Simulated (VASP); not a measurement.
# LiC6 (P6/mmm) in VASP: single point with PBE

Aim: the single point of LiC6 with PBE.

All numbers are computed with VASP 6.6.1; they aren't measurements. Logs are shortened: lines on timing, memory, paths and dates and some standing lists are left out, and cuts for length are marked.

**1. Starting point**

The structure is hexagonal, space group P6/mmm (No. 191). The conventional cell has a = 4.307 Å, b = 4.307 Å, c = 3.650 Å, α = 90.00°, β = 90.00°, γ = 120.00°. Li (site symmetry 6/mmm) has 12 C at 2.32 Å as nearest neighbours. Around C (site symmetry m2m) lie 3 C at 1.43 to 1.44 Å.

The cell comes from a database or a generator and needn't be the stable form of this composition.

**2. Single point, PBE**

The input, INCAR:

```
ALGO = Fast ; EDIFF = 1E-6
ENCUT = 520 ; GGA = PE
ISIF = 2 ; ISMEAR = -1
LASPH = T ; LCHARG = T
LELF = T ; LREAL = F
LVHAR = T ; LWAVE = F
NBANDS = 22 ; NELM = 60
PREC = Accurate ; SIGMA = 0.1
```

The input, KPOINTS:

```
k-points
0
Gamma
  7 7 7
```

The input, POSCAR:

```
LiC6
1.0
    4.3069321500      0.0000000000      0.0000000000
   -2.1534660800      3.7299126600      0.0000000000
    0.0000000000      0.0000000000      3.6495039000
Li C
1 6
Direct
    0.0000000000      0.0000000000      0.0000000000
    0.0000000000      0.3336124000      0.5000000000
    0.6663876000      0.6663876000      0.5000000000
    0.3336124000      0.0000000000      0.5000000000
    0.0000000000      0.6663876000      0.5000000000
    0.3336124000      0.3336124000      0.5000000000
    0.6663876000      0.0000000000      0.5000000000
```

Potentials or basis: VASP PAW PBE potentials, release 64 (Li_sv, C).

Launch:

```console
> cat potpaw_PBE.64/Li_sv/POTCAR potpaw_PBE.64/C/POTCAR > POTCAR
> mpirun -np 1 vasp_std > vasp.out
```

OUTCAR:

```text
EDIFF = 1E-6
   ENCUT = 520
   GGA = PE
   ISIF = 2
   ISMEAR = -1
   LASPH = T
   LREAL = F
   NELM = 60
   PREC = Accurate

 ion  position               nearest neighbor table
   1  0.000  0.000  0.000-   4 2.32   7 2.32   4 2.32   7 2.32   3 2.32   6 2.32   6 2.32   3 2.32
                             5 2.32   5 2.32   2 2.32   2 2.32
   2  0.000  0.334  0.500-   5 1.43   6 1.44   7 1.44   1 2.32   1 2.32
   3  0.666  0.666  0.500-   6 1.43   5 1.44   7 1.44   1 2.32   1 2.32
   4  0.334  0.000  0.500-   7 1.43   5 1.44   6 1.44   1 2.32   1 2.32
   5  0.000  0.666  0.500-   2 1.43   3 1.44   4 1.44   1 2.32   1 2.32
   6  0.334  0.334  0.500-   3 1.43   2 1.44   4 1.44   1 2.32   1 2.32
   7  0.666  0.000  0.500-   4 1.43   2 1.44   3 1.44   1 2.32   1 2.32

  LATTYP: Found a hexagonal cell.
 ALAT       =     4.3069321500
 C/A-ratio  =     0.8473557913

  Lattice vectors:

 A1 = (   4.3069321500,   0.0000000000,   0.0000000000)
 A2 = (  -2.1534660800,   3.7299126600,   0.0000000000)
 A3 = (   0.0000000000,   0.0000000000,   3.6495039000)

Analysis of symmetry for initial positions (statically):
=====================================================================
 Subroutine PRICEL returns:
 Original cell was already a primitive cell.

 Routine SETGRP: Setting up the symmetry group for a
 hexagonal supercell.

 Subroutine GETGRP returns: Found 24 space group operations
 (whereof 24 operations were pure point group operations)
 out of a pool of 24 trial point group operations.

The static configuration has the point symmetry D_6h.

Analysis of symmetry for dynamics (positions and initial velocities):
=====================================================================
 Subroutine PRICEL returns:
 Original cell was already a primitive cell.

 Routine SETGRP: Setting up the symmetry group for a
 hexagonal supercell.

 Subroutine GETGRP returns: Found 24 space group operations
 (whereof 24 operations were pure point group operations)
 out of a pool of 24 trial point group operations.

The dynamic configuration has the point symmetry D_6h.

 Subroutine INISYM returns: Found 24 space group operations
 (whereof 24 operations are pure point group operations),
 and found     1 'primitive' translations

[... 105 lines left out ...]
   LREAL  =      F    real-space projection
   EDIFFG = 0.1E-04   stopping-criterion for IOM
   NSW    =      0    number of steps for IOM
   IBRION =     -1    ionic relax: 0-MD 1-quasi-New 2-CG
   NFREE  =      0    steps in history (QN), initial steepest desc. (CG)
   ISIF   =      2    stress and relaxation
   ISYM   =      2    0-nonsym 1-usesym 2-fastsym
   POTIM  = 0.5000    time-step for ionic-motion
   TEBEG  =    0.0;   TEEND  =   0.0 temperature during run
   PSTRESS=    0.0 pullay stress
   NELECT =      27.0000    total number of electrons
   NUPDOWN=      -1.0000    fix difference up-down
   EMIN   =  10.00;   EMAX   =-10.00  energy-range for DOS
   EFERMI =   0.00;   METHOD = LEGACY
   ISMEAR =    -1;   SIGMA  =   0.10  broadening in eV -4-tet -1-fermi 0-gaus
   EFERMI_NEDOS =   21; number of points for ismear=-14 and -15
   IALGO  =     68    algorithm
   IMIX   =      4    mixing-type and parameters
     AMIX     =   0.40;   BMIX     =  1.00
     AMIX_MAG =   1.60;   BMIX_MAG =  1.00
  volume/ion in A,a.u.               =       8.38        56.52
  Fermi-wavevector in a.u.,A,eV,Ry     =   1.264239  2.389066 21.746201  1.598301
  Thomas-Fermi vector in A             =   2.397555
   LORBIT       =      0    0 simple, 1 ext, 2 COOP (PROOUT), +10 PAW based schemes
   GGA     = PE    functional components
   LHFCALC =     F    Hartree Fock is set to
   AEXX    =    0.0000 exact exchange contribution
   IVDW    =     0    specifies the selected vdW correction
   LEPSILON=     F    determine dielectric tensor
   LRPA    =     F    only Hartree local field effects (RPA)
 non-spin polarized calculation
 RMM-DIIS sequential band-by-band and
  energy-cutoff  :      520.00
  volume of cell :       58.63
 maximum number of plane-waves:      1592
   NGX = 17   NGY = 17   NGZ = 13

 number of electron      27.0000004 magnetization

 Free energy of the ion-electron system (eV)
  ---------------------------------------------------
  ext. energy  EPLUGINS =         0.00000000
  ---------------------------------------------------
  free energy    TOTEN  =       -57.32976254 eV

  energy without entropy =      -57.28754747  energy(sigma->0) =      -57.30865501

 E-fermi :   6.5529     XC(G=0): -10.3784

 val. band max:        6.5367427226   @ k =   0.1429   0.1429   0.4286
 cond. band min:       6.5581668774   @ k =   0.2857   0.0000   0.1429
 fundamental gap:      0.0214241548
 Fermi energy:         6.5528602267

 k-point     1 :       0.0000    0.0000    0.0000
  band No.  band energies     occupation
      1     -41.1717      2.00000
      2     -14.3338      2.00000
      3      -7.6295      2.00000
      4      -7.6295      2.00000
      5      -7.3216      2.00000
      6      -7.3216      2.00000
[... 589 lines left out ...]
     21      13.2664      0.00000
     22      14.1829      0.00000

 [... further k-points ...]

------------------------ aborting loop because EDIFF is reached ----------------------------------------

  FORCE on cell =-STRESS in cart. coord.  units (eV):
  Direction    XX          YY          ZZ          XY          YZ          ZX
  --------------------------------------------------------------------------------------
  -------------------------------------------------------------------------------------
  Total        1.8135096      1.8135096      0.8207099     -0.0000000      0.0000000      0.0000000
  in kB       49.5598416     49.5598417     22.4284737     -0.0000001      0.0000000      0.0000000
  external PRESSURE =      40.5160523 kB  Pullay stress =       0.0000000 kB

 VOLUME and BASIS-vectors are now :
 -----------------------------------------------------------------------------
  energy-cutoff  :      520.00
  volume of cell :       58.63
      direct lattice vectors                 reciprocal lattice vectors
     4.306932150  0.000000000  0.000000000     0.232183830  0.134051397  0.000000000
    -2.153466080  3.729912660  0.000000000     0.000000000  0.268102793  0.000000000
     0.000000000  0.000000000  3.649503900     0.000000000  0.000000000  0.274009846

 POSITION                                       TOTAL-FORCE (eV/Angst)
 -----------------------------------------------------------------------------------
      0.00000      0.00000      0.00000        -0.000000     -0.000000      0.000000
     -0.71842      1.24435      1.82475        -0.010321      0.017877      0.000000
      1.43504      2.48557      1.82475        -0.010321     -0.017877      0.000000
      1.43685      0.00000      1.82475         0.020643     -0.000000     -0.000000
     -1.43504      2.48557      1.82475         0.010321     -0.017877      0.000000
      0.71842      1.24435      1.82475         0.010321      0.017877     -0.000000
      2.87009      0.00000      1.82475        -0.020643     -0.000000      0.000000
 -----------------------------------------------------------------------------------
    total drift:                                0.000000     -0.000000     -0.000000

  FREE ENERGIE OF THE ION-ELECTRON SYSTEM (eV)
  ---------------------------------------------------
  free  energy   TOTEN  =       -57.3297625444 eV

  energy  without entropy=      -57.2875474680  energy(sigma->0) =      -57.30865501
```

Wall time 29 s (1 thread of Intel Xeon 6975P-C (Granite Rapids), shared host); peak memory 0.17 GiB.

What came out:

```yaml
Free_energy: -57.3298 eV
Largest_force: 0.021 eV/Å
Band_gap_on_the_k_mesh: none (metal or under the smearing width)
```

Forces in eV/Å, atoms in the order of the input:
```
Li   0.000  0.000  0.000
C   -0.010  0.018  0.000
C   -0.010 -0.018  0.000
C    0.021  0.000  0.000
C    0.010 -0.018  0.000
C    0.010  0.018  0.000
C   -0.021  0.000  0.000
```

Caveat: the cutoff is under 1.25 times the usual one of these potentials, so pressure, stress and relaxed cells hold a basis-set (Pulay) error.
